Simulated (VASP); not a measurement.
# Re2C (P6_3/mmc) in VASP: notebook

Re2C is run at these levels: PBEsol; tasks: single point.

All numbers are computed with VASP 6.6.1; they aren't measurements. Logs are shortened: lines on timing, memory, paths and dates and some standing lists are left out, and cuts for length are marked.

## Step 1: The cell of the first run

Symmetry: P6_3/mmc, No. 194, hexagonal system. The conventional cell has a = 2.803 Å, b = 2.803 Å, c = 9.741 Å, α = 90.00°, β = 90.00°, γ = 120.00°. Re (site symmetry 3m) has 3 C at 2.13 Å and 4 Re at 2.66 to 2.76 Å within 2.8 Å. C (site symmetry -6m2) has 6 Re at 2.13 Å within 2.8 Å.

## Step 2: Single point, PBEsol (volume scaled by 0.97, then relaxed in part)

INCAR reads:

```
SYSTEM = Re2C
PREC = Accurate
ENCUT = 520
EDIFF = 1E-7
ISMEAR = 0
SIGMA = 0.1
LREAL = .FALSE.
LASPH = .TRUE.
NELM = 80
ALGO = Normal
ISIF = 2
LWAVE = .FALSE.
LCHARG = .FALSE.
GGA = PS
NBANDS = 27
```

KPOINTS reads:

```
regular mesh
0
G
  15 15 4
  0 0 0
```

POSCAR reads:

```
Re2C
1.0
    2.8033832237      0.0000000000      0.0000000000
   -1.4016916118      2.4278010883      0.0000000000
    0.0000000000      0.0000000000      9.7413296436
Re C
4 2
Direct
    0.3333333333      0.6666666667      0.6082356611
    0.6666666667      0.3333333333      0.1082356611
    0.6666666667      0.3333333333      0.3917643389
    0.3333333333      0.6666666667      0.8917643389
    0.3333333333      0.6666666667      0.2500000000
    0.6666666667      0.3333333333      0.7500000000
```

Potentials or basis: VASP PAW PBE potentials, release 64 (Re, C).

Started as:

```bash
$ cat potpaw_PBE.64/Re/POTCAR potpaw_PBE.64/C/POTCAR > POTCAR
$ mpirun -np 1 vasp_std > vasp.out
```

OUTCAR:

```text
SYSTEM = Re2C
   PREC = Accurate
   ENCUT = 520
   EDIFF = 1E-7
   ISMEAR = 0
   LREAL = .FALSE.
   LASPH = .TRUE.
   NELM = 80
   ISIF = 2
   GGA = PS

 ion  position               nearest neighbor table
   1  0.333  0.667  0.608-   6 2.13   6 2.13   6 2.13   3 2.66   3 2.66   3 2.66   4 2.76
   2  0.667  0.333  0.108-   5 2.13   5 2.13   5 2.13   4 2.66   4 2.66   4 2.66   3 2.76
   3  0.667  0.333  0.392-   5 2.13   5 2.13   5 2.13   1 2.66   1 2.66   1 2.66   2 2.76
   4  0.333  0.667  0.892-   6 2.13   6 2.13   6 2.13   2 2.66   2 2.66   2 2.66   1 2.76
   5  0.333  0.667  0.250-   2 2.13   3 2.13   2 2.13   3 2.13   2 2.13   3 2.13
   6  0.667  0.333  0.750-   1 2.13   4 2.13   1 2.13   4 2.13   1 2.13   4 2.13

  LATTYP: Found a hexagonal cell.
 ALAT       =     2.8033832237
 C/A-ratio  =     3.4748476631

  Lattice vectors:

 A1 = (   2.8033832237,   0.0000000000,   0.0000000000)
 A2 = (  -1.4016916118,   2.4278010883,   0.0000000000)
 A3 = (   0.0000000000,   0.0000000000,   9.7413296436)

Analysis of symmetry for initial positions (statically):
=====================================================================
 Subroutine PRICEL returns:
 Original cell was already a primitive cell.

 Routine SETGRP: Setting up the symmetry group for a
 hexagonal supercell.

 Subroutine GETGRP returns: Found 24 space group operations
 (whereof 12 operations were pure point group operations)
 out of a pool of 24 trial point group operations.

The static configuration has the point symmetry D_3d.
 The point group associated with its full space group is D_6h.

Analysis of symmetry for dynamics (positions and initial velocities):
=====================================================================
 Subroutine PRICEL returns:
 Original cell was already a primitive cell.

 Routine SETGRP: Setting up the symmetry group for a
 hexagonal supercell.

 Subroutine GETGRP returns: Found 24 space group operations
 (whereof 12 operations were pure point group operations)
 out of a pool of 24 trial point group operations.

The dynamic configuration has the point symmetry D_3d.
 The point group associated with its full space group is D_6h.

 Subroutine INISYM returns: Found 24 space group operations
 (whereof 12 operations are pure point group operations),
 and found     1 'primitive' translations

----------------------------------------------------------------------------------------

                                     Primitive cell

  volume of cell :      66.3000

  direct lattice vectors                    reciprocal lattice vectors
     2.803383224  0.000000000  0.000000000     0.356711844  0.205947679  0.000000000
    -1.401691612  2.427801088  0.000000000     0.000000000  0.411895359  0.000000000
     0.000000000  0.000000000  9.741329644     0.000000000  0.000000000  0.102655391

  length of vectors
     2.803383224  2.803383224  9.741329644     0.411895359  0.411895359  0.102655391

  position of ions in fractional coordinates (direct lattice)
     0.333333333  0.666666667  0.608235661
     0.666666667  0.333333333  0.108235661
     0.666666667  0.333333333  0.391764339
     0.333333333  0.666666667  0.891764339
     0.333333333  0.666666667  0.250000000
     0.666666667  0.333333333  0.750000000

  ion indices of the primitive-cell ions
   primitive index   ion index
                 1           1
                 2           2
                 3           3
                 4           4
                 5           5
                 6           6

----------------------------------------------------------------------------------------

 KPOINTS: regular mesh

Automatic generation of k-mesh.
 Grid dimensions read from file:
 generate k-points for:   15   15    4

 Generating k-lattice:

  Cartesian coordinates                     Fractional coordinates (reciprocal lattice)
     0.023780790  0.013729845  0.000000000     0.066666667  0.000000000  0.000000000
     0.000000000  0.027459691  0.000000000     0.000000000  0.066666667  0.000000000
     0.000000000  0.000000000  0.025663848     0.000000000  0.000000000  0.250000000

  Length of vectors
     0.027459691  0.027459691  0.025663848

  Shift w.r.t. Gamma in fractional coordinates (k-lattice)
     0.000000000  0.000000000  0.000000000

 Subroutine IBZKPT returns following result:
 ===========================================

 Found     81 irreducible k-points:

 Following reciprocal coordinates:
            Coordinates               Weight
  0.000000  0.000000  0.000000      1.000000
  0.066667  0.000000  0.000000      6.000000
  0.133333  0.000000  0.000000      6.000000
  0.200000  0.000000  0.000000      6.000000
  0.266667  0.000000  0.000000      6.000000
  0.333333  0.000000  0.000000      6.000000
[... 16 lines left out ...]
  0.333333  0.200000  0.000000     12.000000
  0.400000  0.200000  0.000000      6.000000
 [... further k-points ...]
   k-points           NKPTS =     81   k-points in BZ     NKDIM =     81   number of bands    NBANDS=     27
   number of dos      NEDOS =    301   number of ions     NIONS =      6
   total plane-waves  NPLWV =  41472
   dimension x,y,z NGX =    24 NGY =   24 NGZ =   72
   dimension x,y,z NGXF=    48 NGYF=   48 NGZF=  144
   ions per type =               4   2
   NGX,Y,Z   is equivalent  to a cutoff of  14.23, 14.23, 12.29 a.u.
   NGXF,Y,Z  is equivalent  to a cutoff of  28.46, 28.46, 24.58 a.u.
 SYSTEM =  Re2C
   PREC   = accura    normal or accurate (medium, high low for compatibility)
   ISTART =      0    job   : 0-new  1-cont  2-samecut
   ICHARG =      2    charge: 1-file 2-atom 10-const
   ISPIN  =      1    spin polarized calculation?
   LNONCOLLINEAR =      F non collinear calculations
   LSORBIT =      F    spin-orbit coupling
   LASPH  =      T    aspherical Exc in radial PAW
   ENCUT  =  520.0 eV  38.22 Ry    6.18 a.u.   5.21  5.21 18.11*2*pi/ulx,y,z
   NELM   =     80;   NELMIN=  2; NELMDL= -5     # of ELM steps
   EDIFF  = 0.1E-06   stopping-criterion for ELM
   LREAL  =      F    real-space projection
   EDIFFG = 0.1E-05   stopping-criterion for IOM
   NSW    =      0    number of steps for IOM
   IBRION =     -1    ionic relax: 0-MD 1-quasi-New 2-CG
   NFREE  =      0    steps in history (QN), initial steepest desc. (CG)
   ISIF   =      2    stress and relaxation
   ISYM   =      2    0-nonsym 1-usesym 2-fastsym
   POTIM  = 0.5000    time-step for ionic-motion
   TEBEG  =    0.0;   TEEND  =   0.0 temperature during run
   PSTRESS=    0.0 pullay stress
   NELECT =      36.0000    total number of electrons
   NUPDOWN=      -1.0000    fix difference up-down
   EMIN   =  10.00;   EMAX   =-10.00  energy-range for DOS
   EFERMI =   0.00;   METHOD = LEGACY
   ISMEAR =     0;   SIGMA  =   0.10  broadening in eV -4-tet -1-fermi 0-gaus
   EFERMI_NEDOS =   21; number of points for ismear=-14 and -15
   IALGO  =     38    algorithm
   IMIX   =      4    mixing-type and parameters
     AMIX     =   0.40;   BMIX     =  1.00
     AMIX_MAG =   1.60;   BMIX_MAG =  1.00
  volume/ion in A,a.u.               =      11.05        74.57
  Fermi-wavevector in a.u.,A,eV,Ry     =   1.335584  2.523887 24.269847  1.783783
  Thomas-Fermi vector in A             =   2.464276
   LORBIT       =      0    0 simple, 1 ext, 2 COOP (PROOUT), +10 PAW based schemes
   GGA     = PS    functional components
   LHFCALC =     F    Hartree Fock is set to
   AEXX    =    0.0000 exact exchange contribution
   IVDW    =     0    specifies the selected vdW correction
   LEPSILON=     F    determine dielectric tensor
   LRPA    =     F    only Hartree local field effects (RPA)
 non-spin polarized calculation
 Gauss-broadening in eV      SIGMA  =   0.10
  energy-cutoff  :      520.00
  volume of cell :       66.30
 maximum number of plane-waves:      1803
 NGX is ok and might be reduce to    24
   NGX = 11   NGY = 11   NGZ = 37

 number of electron      36.0000001 magnetization

 Free energy of the ion-electron system (eV)
  ---------------------------------------------------
  ext. energy  EPLUGINS =         0.00000000
  ---------------------------------------------------
  free energy    TOTEN  =       -73.19963679 eV

  energy without entropy =      -73.19444972  energy(sigma->0) =      -73.19704325

 E-fermi :   9.2217     XC(G=0): -14.0994

 val. band max:        9.1995943422   @ k =   0.2667   0.1333   0.0000
 cond. band min:       9.2322754845   @ k =   0.2000   0.0667   0.5000
 fundamental gap:      0.0326811422
 Fermi energy:         9.2217118666

 k-point     1 :       0.0000    0.0000    0.0000
  band No.  band energies     occupation
      1      -5.6434      2.00000
      2      -4.9174      2.00000
      3      -0.7665      2.00000
      4       0.4911      2.00000
      5       2.8995      2.00000
      6       3.6223      2.00000
[... 19 lines left out ...]
     26      12.0066      0.00000
     27      13.6294      0.00000

 k-point     2 :       0.0667    0.0000    0.0000
  band No.  band energies     occupation
      1      -5.5342      2.00000
      2      -4.8464      2.00000
      3      -0.5894      2.00000
      4       0.6410      2.00000
      5       2.9934      2.00000
      6       3.5302      2.00000
[... 19 lines left out ...]
     26      12.4408      0.00000
     27      13.6648      0.00000

 k-point     3 :       0.1333    0.0000    0.0000
  band No.  band energies     occupation
      1      -5.2236      2.00000
      2      -4.6463      2.00000
      3      -0.0846      2.00000
      4       1.0496      2.00000
      5       3.0018      2.00000
      6       3.3279      2.00000
[... 19 lines left out ...]
     26      13.5050      0.00000
     27      13.5844      0.00000

 k-point     4 :       0.2000    0.0000    0.0000
  band No.  band energies     occupation
      1      -4.7598      2.00000
      2      -4.3507      2.00000
      3       0.6546      2.00000
      4       1.5674      2.00000
      5       2.3048      2.00000
      6       3.6074      2.00000
[... 19 lines left out ...]
     26      13.7503      0.00000
     27      14.6147      0.00000
[... 516 lines left out ...]
      4       1.9180      2.00000
      5       2.3798      2.00000
      6       2.6148      2.00000
[... 19 lines left out ...]
     26      14.0829      0.00000
     27      14.1953      0.00000

 k-point    23 :       0.3333    0.2000    0.0000
  band No.  band energies     occupation
      1      -2.9630      2.00000
      2      -2.8152      2.00000
      3       1.1203      2.00000
      4       1.5117      2.00000
      5       2.4580      2.00000
      6       2.6561      2.00000
[... 19 lines left out ...]
     26      13.9030      0.00000
     27      14.7376      0.00000

 k-point    24 :       0.4000    0.2000    0.0000
  band No.  band energies     occupation
      1      -2.8724      2.00000
      2      -2.6996      2.00000
      3       0.9870      2.00000
      4       1.3498      2.00000
      5       2.3897      2.00000
      6       2.9255      2.00000
[... 19 lines left out ...]
     26      14.2002      0.00000
     27      15.0651      0.00000

 [... further k-points ...]
[... 5 lines left out ...]
  --------------------------------------------------------------------------------------
  -------------------------------------------------------------------------------------
  Total        6.7223738      6.7223738      6.8720472      0.0000000      0.0000000      0.0000000
  in kB      162.4498937    162.4498937    166.0668325      0.0000000      0.0000000      0.0000000
  external PRESSURE =     163.6555400 kB  Pullay stress =       0.0000000 kB

 VOLUME and BASIS-vectors are now :
 -----------------------------------------------------------------------------
  energy-cutoff  :      520.00
  volume of cell :       66.30
      direct lattice vectors                 reciprocal lattice vectors
     2.803383224  0.000000000  0.000000000     0.356711844  0.205947679  0.000000000
    -1.401691612  2.427801088  0.000000000     0.000000000  0.411895359  0.000000000
     0.000000000  0.000000000  9.741329644     0.000000000  0.000000000  0.102655391

 POSITION                                       TOTAL-FORCE (eV/Angst)
 -----------------------------------------------------------------------------------
     -0.00000      1.61853      5.92502         0.000000      0.000000     -0.199885
      1.40169      0.80927      1.05436        -0.000000      0.000000     -0.199885
      1.40169      0.80927      3.81631         0.000000      0.000000      0.199885
     -0.00000      1.61853      8.68697        -0.000000      0.000000      0.199885
     -0.00000      1.61853      2.43533        -0.000000     -0.000000      0.000000
      1.40169      0.80927      7.30600         0.000000      0.000000      0.000000
 -----------------------------------------------------------------------------------
    total drift:                               -0.000000      0.000000     -0.000000

  FREE ENERGIE OF THE ION-ELECTRON SYSTEM (eV)
  ---------------------------------------------------
  free  energy   TOTEN  =       -73.1996367874 eV

  energy  without entropy=      -73.1944497219  energy(sigma->0) =      -73.19704325
```

It took 3.2 min on 1 thread of Intel Xeon Platinum 8259CL at 2.50GHz (Skylake/Cascade Lake), shared host; peak memory 0.27 GiB.

What came out:

* Free energy: -73.1996 eV
* Pressure: 16.4 GPa
* Largest force: 0.200 eV/Å
* Band gap on the k mesh: zero (band 18 reaches 11.23 eV, above the bottom of band 19 at 7.77 eV)

Forces in eV/Å, atoms in the order of the input:
```
Re   0.000  0.000 -0.200
Re   0.000  0.000 -0.200
Re   0.000  0.000  0.200
Re   0.000  0.000  0.200
C    0.000  0.000  0.000
C    0.000  0.000  0.000
```

Levels at points of the mesh, in eV from the Fermi level:
| k point | band 16 | band 17 | band 18 | band 19 | band 20 | band 21 |
| --- | --- | --- | --- | --- | --- | --- |
| (0.00, 0.00, 0.00) | -1.97 | -1.97 | -1.88 | 0.32 | 0.45 | 0.45 |
| (0.00, 0.00, 0.50) | -2.21 | -1.11 | -1.11 | -1.11 | -1.11 | 0.98 |

Caveat: the cell differs from its parent crystal (volume scaled by 0.97, then relaxed in part); the PAW data sets were made with another functional, which shifts forces and pressure a little; spin-orbit coupling is left out, which moves the levels of the heavy elements.

## Step 3: Single point, PBEsol

This run uses another cell than the first one, of 11.39 Å³/atom, 1.031 times its volume.

INCAR reads:

```
SYSTEM = Re2C
PREC     = Accurate       ! precision mode
ENCUT    = 520            ! plane-wave cutoff, eV
EDIFF    = 1E-7           ! SCF threshold, eV
ISMEAR   = 0              ! smearing method
SIGMA    = 0.1            ! smearing width, eV
LREAL    = .FALSE.        ! projectors in reciprocal space
LASPH    = .TRUE.         ! aspherical terms in the spheres
NELM     = 60             ! most SCF steps
ALGO     = Normal         ! electronic algorithm
ISIF     = 2              ! what is computed and relaxed
LWAVE    = .FALSE.        ! write WAVECAR
LCHARG   = .FALSE.        ! write CHGCAR
GGA      = PS             ! functional
NBANDS   = 27             ! bands
```

KPOINTS is that of step 2.

POSCAR reads:

```
Re2C
1.0
    2.8346056345      0.0000000000      0.0000000000
   -1.4173028172      2.4548404892      0.0000000000
    0.0000000000      0.0000000000      9.8225930980
Re C
4 2
Direct
    0.3333333333      0.6666666667      0.6083692004
    0.6666666667      0.3333333333      0.1083692004
    0.6666666667      0.3333333333      0.3916307996
    0.3333333333      0.6666666667      0.8916307996
    0.3333333333      0.6666666667      0.2500000000
    0.6666666667      0.3333333333      0.7500000000
```

Potentials or basis: VASP PAW PBE potentials, release 64 (Re, C).

Started as:

```bash
$ cat potpaw_PBE.64/Re/POTCAR potpaw_PBE.64/C/POTCAR > POTCAR
$ mpirun -np 1 vasp_std > vasp.out
```

Wall time 3.2 min (1 thread of Intel Xeon Platinum 8259CL at 2.50GHz (Skylake/Cascade Lake), shared host); peak memory 0.28 GiB.

It converged, with:

* Free energy: -73.3140 eV
* Pressure: 1.9 GPa
* Largest force: 0.171 eV/Å
* Band gap on the k mesh: zero (band 18 reaches 10.72 eV, above the bottom of band 19 at 7.41 eV)

Forces in eV/Å, atoms in the order of the input:
```
Re   0.000  0.000 -0.171
Re   0.000  0.000 -0.171
Re   0.000  0.000  0.171
Re   0.000  0.000  0.171
C    0.000  0.000  0.000
C    0.000  0.000  0.000
```

Stress tensor (GPa, compression positive):
```
1.77 0.00 0.00
0.00 1.77 0.00
0.00 0.00 2.07
```

Levels at points of the mesh, in eV from the Fermi level:
```
           k point  band 14  band 15  band 16  band 17  band 18  band 19  band 20  band 21  band 22  band 23
(0.00, 0.00, 0.00)    -1.98    -1.98    -1.88    -1.88    -1.84     0.38     0.42     0.42     0.59     0.59
(0.00, 0.00, 0.50)    -2.11    -2.11    -2.11    -1.07    -1.07    -1.07    -1.07     1.02     1.02     1.97
```

Caveat: the PAW data sets were made with another functional, which shifts forces and pressure a little; spin-orbit coupling is left out, which moves the levels of the heavy elements.
